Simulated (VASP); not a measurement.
# MnAu (Pm-3m) in VASP: further runs, part 2 of 8

VASP 6.6.1. The steps go on from the part before.

### 8 Equation of state, LDA, collinear spin, ferromagnetic start, 16.01 Å³/atom

Input file INCAR:

```
SYSTEM = MnAu
PREC = Accurate ; ENCUT = 350
EDIFF = 1E-6 ; ISMEAR = -1
SIGMA = 0.15 ; LREAL = .FALSE.
LASPH = .TRUE. ; NELM = 100
ALGO = Normal ; ISIF = 2
LWAVE = .FALSE. ; LCHARG = .FALSE.
ISPIN = 2 ; MAGMOM = 0 4
LORBIT = 11 ; LMAXMIX = 4
ADDGRID = .FALSE.
```

Input file KPOINTS:

```
Automatic mesh
0
G
  3 3 3
  0 0 0
```

Input file POSCAR:

```
MnAu
1.0
    3.1753542579      0.0000000000      0.0000000000
    0.0000000000      3.1753542579      0.0000000000
    0.0000000000      0.0000000000      3.1753542579
Au Mn
1 1
Direct
    0.0000000000      0.0000000000      0.0000000000
    0.5000000000      0.5000000000      0.5000000000
```

The run is started by

```sh
$ cat potpaw_LDA.64/Au/POTCAR potpaw_LDA.64/Mn_pv/POTCAR > POTCAR
$ mpirun -np 1 vasp_std > vasp.out
```

Run time: 6.3 s. Hardware: 1 thread of Intel Xeon Platinum 8259CL at 2.50GHz (Skylake/Cascade Lake), shared host; peak memory 0.12 GiB.

These settings aren't checked as converged: the numbers below hold their error.

Results:

| Property | Result |
| --- | --- |
| Free energy | -13.8605 eV |
| Pressure | -12.6 GPa |
| Band gap on the k mesh | none (metal or under the smearing width) |
| Net moment | 3.43 μB per cell |
| Site moments | Au +0.03; Mn +3.27 μB |
| Valence electrons inside the program's atomic spheres | Au 9.73; Mn 11.52 |

Caveat: the k mesh is coarse (spacing up to 0.66 Å⁻¹), so the values aren't converged.

### 9 Equation of state, LDA, collinear spin, ferromagnetic start, 17.00 Å³/atom

INCAR is that of step 8.

KPOINTS is that of step 8.

Input file POSCAR:

```
MnAu
1.0
    3.2395201165      0.0000000000      0.0000000000
    0.0000000000      3.2395201165      0.0000000000
    0.0000000000      0.0000000000      3.2395201165
Au Mn
1 1
Direct
    0.0000000000      0.0000000000      0.0000000000
    0.5000000000      0.5000000000      0.5000000000
```

Potentials or basis: VASP PAW LDA potentials, release 64 (Au, Mn_pv).

The run is started by

```sh
$ cat potpaw_LDA.64/Au/POTCAR potpaw_LDA.64/Mn_pv/POTCAR > POTCAR
$ mpirun -np 1 vasp_std > vasp.out
```

It took 6.6 s on 1 thread of Intel Xeon Platinum 8259CL at 2.50GHz (Skylake/Cascade Lake), shared host; peak memory 0.12 GiB.

The run converged, but some of its settings lie outside the range that counts as converged, so its numbers aren't taken as properties of the crystal.

Results:

```yaml
Free_energy: -13.6794 eV
Pressure: -17.3 GPa
Band_gap_on_the_k_mesh: none (metal or under the smearing width)
Net_moment: 3.53 μB per cell
Site_moments: Au +0.02; Mn +3.38 μB
Valence_electrons_inside_the_program's_atomic_spheres: Au 9.67; Mn 11.46
```

Caveat: the k mesh is coarse (spacing up to 0.65 Å⁻¹), so the values aren't converged.

### 10 Equation of state, LDA, collinear spin, ferromagnetic start, 16.01 Å³/atom

Changes to INCAR since step 9:

```diff
@@ -1,3 +1,3 @@
 SYSTEM = MnAu
-PREC = Accurate ; ENCUT = 350
+PREC = Accurate ; ENCUT = 400
 EDIFF = 1E-6 ; ISMEAR = -1
```

KPOINTS is that of step 9.

Input file POSCAR:

```
MnAu
1.0
    3.1753542579      0.0000000000      0.0000000000
    0.0000000000      3.1753542579      0.0000000000
    0.0000000000      0.0000000000      3.1753542579
Au Mn
1 1
Direct
    0.0000000000      0.0000000000      0.0000000000
    0.5000000000      0.5000000000      0.5000000000
```

The run is started by

```sh
$ cat potpaw_LDA.64/Au/POTCAR potpaw_LDA.64/Mn_pv/POTCAR > POTCAR
$ mpirun -np 1 vasp_std > vasp.out
```

It took 9.5 s on 1 thread of Intel Xeon Platinum 8259CL at 2.50GHz (Skylake/Cascade Lake), shared host; peak memory 0.13 GiB.

The run converged, but some of its settings lie outside the range that counts as converged, so its numbers aren't taken as properties of the crystal.

What came out:

| Property | Result |
| --- | --- |
| Free energy | -13.8547 eV |
| Pressure | -12.5 GPa |
| Band gap on the k mesh | none (metal or under the smearing width) |
| Net moment | 3.43 μB per cell |
| Site moments | Au +0.03; Mn +3.27 μB |
| Valence electrons inside the program's atomic spheres | Au 9.73; Mn 11.53 |

Caveat: the k mesh is coarse (spacing up to 0.66 Å⁻¹), so the values aren't converged.

### 11 Equation of state, LDA, collinear spin, ferromagnetic start, 17.00 Å³/atom

INCAR is that of step 10.

KPOINTS is that of step 10.

Input file POSCAR:

```
MnAu
1.0
    3.2395201165      0.0000000000      0.0000000000
    0.0000000000      3.2395201165      0.0000000000
    0.0000000000      0.0000000000      3.2395201165
Au Mn
1 1
Direct
    0.0000000000      0.0000000000      0.0000000000
    0.5000000000      0.5000000000      0.5000000000
```

The run is started by

```sh
$ cat potpaw_LDA.64/Au/POTCAR potpaw_LDA.64/Mn_pv/POTCAR > POTCAR
$ mpirun -np 1 vasp_std > vasp.out
```

Wall time 9.4 s (1 thread of Intel Xeon Platinum 8259CL at 2.50GHz (Skylake/Cascade Lake), shared host); peak memory 0.13 GiB.

These settings aren't checked as converged: the numbers below hold their error.

What came out:

```yaml
Free_energy: -13.6768 eV
Pressure: -17.2 GPa
Band_gap_on_the_k_mesh: none (metal or under the smearing width)
Net_moment: 3.53 μB per cell
Site_moments: Au +0.02; Mn +3.38 μB
Valence_electrons_inside_the_program's_atomic_spheres: Au 9.67; Mn 11.46
```

Caveat: the k mesh is coarse (spacing up to 0.65 Å⁻¹), so the values aren't converged.

### 12 Equation of state, LDA, collinear spin, ferromagnetic start, 16.01 Å³/atom

Changes to INCAR since step 11:

```diff
@@ -1,3 +1,3 @@
 SYSTEM = MnAu
-PREC = Accurate ; ENCUT = 400
+PREC = Accurate ; ENCUT = 450
 EDIFF = 1E-6 ; ISMEAR = -1
```

KPOINTS is that of step 11.

Input file POSCAR:

```
MnAu
1.0
    3.1753542579      0.0000000000      0.0000000000
    0.0000000000      3.1753542579      0.0000000000
    0.0000000000      0.0000000000      3.1753542579
Au Mn
1 1
Direct
    0.0000000000      0.0000000000      0.0000000000
    0.5000000000      0.5000000000      0.5000000000
```

Potentials or basis: VASP PAW LDA potentials, release 64 (Au, Mn_pv).

The run is started by

```sh
$ cat potpaw_LDA.64/Au/POTCAR potpaw_LDA.64/Mn_pv/POTCAR > POTCAR
$ mpirun -np 1 vasp_std > vasp.out
```

Wall time 9.7 s (1 thread of Intel Xeon Platinum 8259CL at 2.50GHz (Skylake/Cascade Lake), shared host); peak memory 0.13 GiB.

These settings aren't checked as converged: the numbers below hold their error.

What came out:

```yaml
Free_energy: -13.8552 eV
Pressure: -12.2 GPa
Band_gap_on_the_k_mesh: none (metal or under the smearing width)
Net_moment: 3.43 μB per cell
Site_moments: Au +0.03; Mn +3.27 μB
Valence_electrons_inside_the_program's_atomic_spheres: Au 9.73; Mn 11.53
```

Caveat: the k mesh is coarse (spacing up to 0.66 Å⁻¹), so the values aren't converged.

### 13 Equation of state, LDA, collinear spin, ferromagnetic start, 17.00 Å³/atom

INCAR is that of step 12.

KPOINTS is that of step 12.

Input file POSCAR:

```
MnAu
1.0
    3.2395201165      0.0000000000      0.0000000000
    0.0000000000      3.2395201165      0.0000000000
    0.0000000000      0.0000000000      3.2395201165
Au Mn
1 1
Direct
    0.0000000000      0.0000000000      0.0000000000
    0.5000000000      0.5000000000      0.5000000000
```

The run is started by

```sh
$ cat potpaw_LDA.64/Au/POTCAR potpaw_LDA.64/Mn_pv/POTCAR > POTCAR
$ mpirun -np 1 vasp_std > vasp.out
```

Run time: 6.2 s. Hardware: 1 thread of Intel Xeon Platinum 8259CL at 2.50GHz (Skylake/Cascade Lake), shared host; peak memory 0.13 GiB.

The run converged, but some of its settings lie outside the range that counts as converged, so its numbers aren't taken as properties of the crystal.

Results:

```
Free energy                                           : -13.6757 eV
Pressure                                              : -17.0 GPa
Band gap on the k mesh                                : none (metal or under the smearing width)
Net moment                                            : 3.53 μB per cell
Site moments                                          : Au +0.02; Mn +3.38 μB
Valence electrons inside the program's atomic spheres : Au 9.67; Mn 11.46
```

Caveat: the k mesh is coarse (spacing up to 0.65 Å⁻¹), so the values aren't converged.

### 14 Equation of state, LDA, collinear spin, ferromagnetic start, 16.01 Å³/atom

Changes to INCAR since step 13:

```diff
@@ -1,3 +1,3 @@
 SYSTEM = MnAu
-PREC = Accurate ; ENCUT = 450
+PREC = Accurate ; ENCUT = 300
 EDIFF = 1E-6 ; ISMEAR = -1
```

Input file KPOINTS:

```
Automatic mesh
0
G
  4 4 4
  0 0 0
```

Input file POSCAR:

```
MnAu
1.0
    3.1753542579      0.0000000000      0.0000000000
    0.0000000000      3.1753542579      0.0000000000
    0.0000000000      0.0000000000      3.1753542579
Au Mn
1 1
Direct
    0.0000000000      0.0000000000      0.0000000000
    0.5000000000      0.5000000000      0.5000000000
```

The run is started by

```sh
$ cat potpaw_LDA.64/Au/POTCAR potpaw_LDA.64/Mn_pv/POTCAR > POTCAR
$ mpirun -np 1 vasp_std > vasp.out
```

It took 6.4 s on 1 thread of Intel Xeon Platinum 8259CL at 2.50GHz (Skylake/Cascade Lake), shared host; peak memory 0.12 GiB.

The run converged, but some of its settings lie outside the range that counts as converged, so its numbers aren't taken as properties of the crystal.

What came out:

- Free energy: -14.0484 eV
- Band gap on the k mesh: none (metal or under the smearing width)
- Net moment: 4.02 μB per cell
- Site moments: Au +0.11; Mn +3.72 μB
- Valence electrons inside the program's atomic spheres: Au 9.74; Mn 11.46

Caveat: the k mesh is coarse (spacing up to 0.49 Å⁻¹), so the values aren't converged; the cutoff is under 1.25 times the usual one of these potentials, so pressure, stress and relaxed cells hold a basis-set (Pulay) error.

### 15 Equation of state, LDA, collinear spin, ferromagnetic start, 17.00 Å³/atom

INCAR is that of step 14.

KPOINTS is that of step 14.

Input file POSCAR:

```
MnAu
1.0
    3.2395201165      0.0000000000      0.0000000000
    0.0000000000      3.2395201165      0.0000000000
    0.0000000000      0.0000000000      3.2395201165
Au Mn
1 1
Direct
    0.0000000000      0.0000000000      0.0000000000
    0.5000000000      0.5000000000      0.5000000000
```

Potentials or basis: VASP PAW LDA potentials, release 64 (Au, Mn_pv).

The run is started by

```sh
$ cat potpaw_LDA.64/Au/POTCAR potpaw_LDA.64/Mn_pv/POTCAR > POTCAR
$ mpirun -np 1 vasp_std > vasp.out
```

Run time: 11 s. Hardware: 1 thread of Intel Xeon Platinum 8259CL at 2.50GHz (Skylake/Cascade Lake), shared host; peak memory 0.12 GiB.

The run converged, but some of its settings lie outside the range that counts as converged, so its numbers aren't taken as properties of the crystal.

Results:

```yaml
Free_energy: -13.9005 eV
Band_gap_on_the_k_mesh: none (metal or under the smearing width)
Net_moment: 4.13 μB per cell
Site_moments: Au +0.10; Mn +3.83 μB
Valence_electrons_inside_the_program's_atomic_spheres: Au 9.68; Mn 11.39
```

Caveat: the k mesh is coarse (spacing up to 0.48 Å⁻¹), so the values aren't converged; the cutoff is under 1.25 times the usual one of these potentials, so pressure, stress and relaxed cells hold a basis-set (Pulay) error.

### 16 Equation of state, LDA, collinear spin, ferromagnetic start, 16.01 Å³/atom

Changes to INCAR since step 15:

```diff
@@ -1,3 +1,3 @@
 SYSTEM = MnAu
-PREC = Accurate ; ENCUT = 300
+PREC = Accurate ; ENCUT = 550
 EDIFF = 1E-6 ; ISMEAR = -1
```

Input file KPOINTS:

```
Automatic mesh
0
G
  3 3 3
  0 0 0
```

Input file POSCAR:

```
MnAu
1.0
    3.1753542579      0.0000000000      0.0000000000
    0.0000000000      3.1753542579      0.0000000000
    0.0000000000      0.0000000000      3.1753542579
Au Mn
1 1
Direct
    0.0000000000      0.0000000000      0.0000000000
    0.5000000000      0.5000000000      0.5000000000
```

The run is started by

```sh
$ cat potpaw_LDA.64/Au/POTCAR potpaw_LDA.64/Mn_pv/POTCAR > POTCAR
$ mpirun -np 1 vasp_std > vasp.out
```

It took 7 s on 1 thread of Intel Xeon Platinum 8259CL at 2.50GHz (Skylake/Cascade Lake), shared host; peak memory 0.13 GiB.

These settings aren't checked as converged: the numbers below hold their error.

Results:

```yaml
Free_energy: -13.8553 eV
Pressure: -11.9 GPa
Band_gap_on_the_k_mesh: none (metal or under the smearing width)
Net_moment: 3.43 μB per cell
Site_moments: Au +0.03; Mn +3.27 μB
Valence_electrons_inside_the_program's_atomic_spheres: Au 9.73; Mn 11.53
```

Caveat: the k mesh is coarse (spacing up to 0.66 Å⁻¹), so the values aren't converged.

### 17 Equation of state, LDA, collinear spin, ferromagnetic start, 17.00 Å³/atom

INCAR is that of step 16.

KPOINTS is that of step 16.

Input file POSCAR:

```
MnAu
1.0
    3.2395201165      0.0000000000      0.0000000000
    0.0000000000      3.2395201165      0.0000000000
    0.0000000000      0.0000000000      3.2395201165
Au Mn
1 1
Direct
    0.0000000000      0.0000000000      0.0000000000
    0.5000000000      0.5000000000      0.5000000000
```

The run is started by

```sh
$ cat potpaw_LDA.64/Au/POTCAR potpaw_LDA.64/Mn_pv/POTCAR > POTCAR
$ mpirun -np 1 vasp_std > vasp.out
```

Run time: 13 s. Hardware: 1 thread of Intel Xeon Platinum 8259CL at 2.50GHz (Skylake/Cascade Lake), shared host; peak memory 0.15 GiB.

The run converged, but some of its settings lie outside the range that counts as converged, so its numbers aren't taken as properties of the crystal.

What came out:

```yaml
Free_energy: -13.6759 eV
Pressure: -16.7 GPa
Band_gap_on_the_k_mesh: none (metal or under the smearing width)
Net_moment: 3.53 μB per cell
Site_moments: Au +0.02; Mn +3.38 μB
Valence_electrons_inside_the_program's_atomic_spheres: Au 9.67; Mn 11.46
```

Caveat: the k mesh is coarse (spacing up to 0.65 Å⁻¹), so the values aren't converged.

### 18 Equation of state, LDA, collinear spin, ferromagnetic start, 16.01 Å³/atom

Changes to INCAR since step 17:

```diff
@@ -1,3 +1,3 @@
 SYSTEM = MnAu
-PREC = Accurate ; ENCUT = 550
+PREC = Accurate ; ENCUT = 350
 EDIFF = 1E-6 ; ISMEAR = -1
```

Input file KPOINTS:

```
Automatic mesh
0
G
  4 4 4
  0 0 0
```

Input file POSCAR:

```
MnAu
1.0
    3.1753542579      0.0000000000      0.0000000000
    0.0000000000      3.1753542579      0.0000000000
    0.0000000000      0.0000000000      3.1753542579
Au Mn
1 1
Direct
    0.0000000000      0.0000000000      0.0000000000
    0.5000000000      0.5000000000      0.5000000000
```

Potentials or basis: VASP PAW LDA potentials, release 64 (Au, Mn_pv).

The run is started by

```sh
$ cat potpaw_LDA.64/Au/POTCAR potpaw_LDA.64/Mn_pv/POTCAR > POTCAR
$ mpirun -np 1 vasp_std > vasp.out
```

It took 9.7 s on 1 thread of Intel Xeon Platinum 8259CL at 2.50GHz (Skylake/Cascade Lake), shared host; peak memory 0.12 GiB.

The run converged, but some of its settings lie outside the range that counts as converged, so its numbers aren't taken as properties of the crystal.

What came out:

```yaml
Free_energy: -14.0377 eV
Pressure: -9.7 GPa
Band_gap_on_the_k_mesh: none (metal or under the smearing width)
Net_moment: 4.02 μB per cell
Site_moments: Au +0.11; Mn +3.72 μB
Valence_electrons_inside_the_program's_atomic_spheres: Au 9.74; Mn 11.46
```

Caveat: the k mesh is coarse (spacing up to 0.49 Å⁻¹), so the values aren't converged.

### 19 Equation of state, LDA, collinear spin, ferromagnetic start, 17.00 Å³/atom

INCAR is that of step 18.

KPOINTS is that of step 18.

Input file POSCAR:

```
MnAu
1.0
    3.2395201165      0.0000000000      0.0000000000
    0.0000000000      3.2395201165      0.0000000000
    0.0000000000      0.0000000000      3.2395201165
Au Mn
1 1
Direct
    0.0000000000      0.0000000000      0.0000000000
    0.5000000000      0.5000000000      0.5000000000
```

The run is started by

```sh
$ cat potpaw_LDA.64/Au/POTCAR potpaw_LDA.64/Mn_pv/POTCAR > POTCAR
$ mpirun -np 1 vasp_std > vasp.out
```

It took 12 s on 1 thread of Intel Xeon Platinum 8259CL at 2.50GHz (Skylake/Cascade Lake), shared host; peak memory 0.12 GiB.

The run converged, but some of its settings lie outside the range that counts as converged, so its numbers aren't taken as properties of the crystal.

Results:

```
Free energy                                           : -13.8895 eV
Pressure                                              : -15.2 GPa
Band gap on the k mesh                                : none (metal or under the smearing width)
Net moment                                            : 4.13 μB per cell
Site moments                                          : Au +0.10; Mn +3.83 μB
Valence electrons inside the program's atomic spheres : Au 9.68; Mn 11.39
```

Caveat: the k mesh is coarse (spacing up to 0.48 Å⁻¹), so the values aren't converged.

### 20 Equation of state, LDA, collinear spin, ferromagnetic start, 16.01 Å³/atom

Changes to INCAR since step 19:

```diff
@@ -1,3 +1,3 @@
 SYSTEM = MnAu
-PREC = Accurate ; ENCUT = 350
+PREC = Accurate ; ENCUT = 700
 EDIFF = 1E-6 ; ISMEAR = -1
```

Input file KPOINTS:

```
Automatic mesh
0
G
  3 3 3
  0 0 0
```

Input file POSCAR:

```
MnAu
1.0
    3.1753542579      0.0000000000      0.0000000000
    0.0000000000      3.1753542579      0.0000000000
    0.0000000000      0.0000000000      3.1753542579
Au Mn
1 1
Direct
    0.0000000000      0.0000000000      0.0000000000
    0.5000000000      0.5000000000      0.5000000000
```

The run is started by

```sh
$ cat potpaw_LDA.64/Au/POTCAR potpaw_LDA.64/Mn_pv/POTCAR > POTCAR
$ mpirun -np 1 vasp_std > vasp.out
```

Wall time 19 s (1 thread of Intel Xeon Platinum 8259CL at 2.50GHz (Skylake/Cascade Lake), shared host); peak memory 0.15 GiB.

These settings aren't checked as converged: the numbers below hold their error.

What came out:

| Item | Value |
| --- | --- |
| Free energy | -13.8552 eV |
| Pressure | -11.9 GPa |
| Band gap on the k mesh | none (metal or under the smearing width) |
| Net moment | 3.43 μB per cell |
| Site moments | Au +0.03; Mn +3.27 μB |
| Valence electrons inside the program's atomic spheres | Au 9.73; Mn 11.53 |

Caveat: the k mesh is coarse (spacing up to 0.66 Å⁻¹), so the values aren't converged.

### 21 Equation of state, LDA, collinear spin, ferromagnetic start, 17.00 Å³/atom

INCAR is that of step 20.

KPOINTS is that of step 20.

Input file POSCAR:

```
MnAu
1.0
    3.2395201165      0.0000000000      0.0000000000
    0.0000000000      3.2395201165      0.0000000000
    0.0000000000      0.0000000000      3.2395201165
Au Mn
1 1
Direct
    0.0000000000      0.0000000000      0.0000000000
    0.5000000000      0.5000000000      0.5000000000
```

Potentials or basis: VASP PAW LDA potentials, release 64 (Au, Mn_pv).

The run is started by

```sh
$ cat potpaw_LDA.64/Au/POTCAR potpaw_LDA.64/Mn_pv/POTCAR > POTCAR
$ mpirun -np 1 vasp_std > vasp.out
```

Wall time 18 s (1 thread of Intel Xeon Platinum 8259CL at 2.50GHz (Skylake/Cascade Lake), shared host); peak memory 0.15 GiB.

The run converged, but some of its settings lie outside the range that counts as converged, so its numbers aren't taken as properties of the crystal.

What came out:

```yaml
Free_energy: -13.6757 eV
Pressure: -16.7 GPa
Band_gap_on_the_k_mesh: none (metal or under the smearing width)
Net_moment: 3.53 μB per cell
Site_moments: Au +0.02; Mn +3.38 μB
Valence_electrons_inside_the_program's_atomic_spheres: Au 9.67; Mn 11.46
```

Caveat: the k mesh is coarse (spacing up to 0.65 Å⁻¹), so the values aren't converged.

### 22 Equation of state, LDA, collinear spin, ferromagnetic start, 16.01 Å³/atom

Changes to INCAR since step 21:

```diff
@@ -1,3 +1,3 @@
 SYSTEM = MnAu
-PREC = Accurate ; ENCUT = 700
+PREC = Accurate ; ENCUT = 400
 EDIFF = 1E-6 ; ISMEAR = -1
```

Input file KPOINTS:

```
Automatic mesh
0
G
  4 4 4
  0 0 0
```

Input file POSCAR:

```
MnAu
1.0
    3.1753542579      0.0000000000      0.0000000000
    0.0000000000      3.1753542579      0.0000000000
    0.0000000000      0.0000000000      3.1753542579
Au Mn
1 1
Direct
    0.0000000000      0.0000000000      0.0000000000
    0.5000000000      0.5000000000      0.5000000000
```

The run is started by

```sh
$ cat potpaw_LDA.64/Au/POTCAR potpaw_LDA.64/Mn_pv/POTCAR > POTCAR
$ mpirun -np 1 vasp_std > vasp.out
```

It took 16 s on 1 thread of Intel Xeon Platinum 8259CL at 2.50GHz (Skylake/Cascade Lake), shared host; peak memory 0.13 GiB.

The run converged, but some of its settings lie outside the range that counts as converged, so its numbers aren't taken as properties of the crystal.

What came out:

```
Free energy                                           : -14.0328 eV
Pressure                                              : -9.6 GPa
Band gap on the k mesh                                : none (metal or under the smearing width)
Net moment                                            : 4.02 μB per cell
Site moments                                          : Au +0.11; Mn +3.72 μB
Valence electrons inside the program's atomic spheres : Au 9.74; Mn 11.46
```

Caveat: the k mesh is coarse (spacing up to 0.49 Å⁻¹), so the values aren't converged.

### 23 Equation of state, LDA, collinear spin, ferromagnetic start, 17.00 Å³/atom

INCAR is that of step 22.

KPOINTS is that of step 22.

Input file POSCAR:

```
MnAu
1.0
    3.2395201165      0.0000000000      0.0000000000
    0.0000000000      3.2395201165      0.0000000000
    0.0000000000      0.0000000000      3.2395201165
Au Mn
1 1
Direct
    0.0000000000      0.0000000000      0.0000000000
    0.5000000000      0.5000000000      0.5000000000
```

The run is started by

```sh
$ cat potpaw_LDA.64/Au/POTCAR potpaw_LDA.64/Mn_pv/POTCAR > POTCAR
$ mpirun -np 1 vasp_std > vasp.out
```

It took 15 s on 1 thread of Intel Xeon Platinum 8259CL at 2.50GHz (Skylake/Cascade Lake), shared host; peak memory 0.13 GiB.

These settings aren't checked as converged: the numbers below hold their error.

What came out:

* Free energy: -13.8843 eV
* Pressure: -15.1 GPa
* Band gap on the k mesh: none (metal or under the smearing width)
* Net moment: 4.13 μB per cell
* Site moments: Au +0.10; Mn +3.83 μB
* Valence electrons inside the program's atomic spheres: Au 9.68; Mn 11.40

Caveat: the k mesh is coarse (spacing up to 0.48 Å⁻¹), so the values aren't converged.

(Part 2 of 8 ends here.)
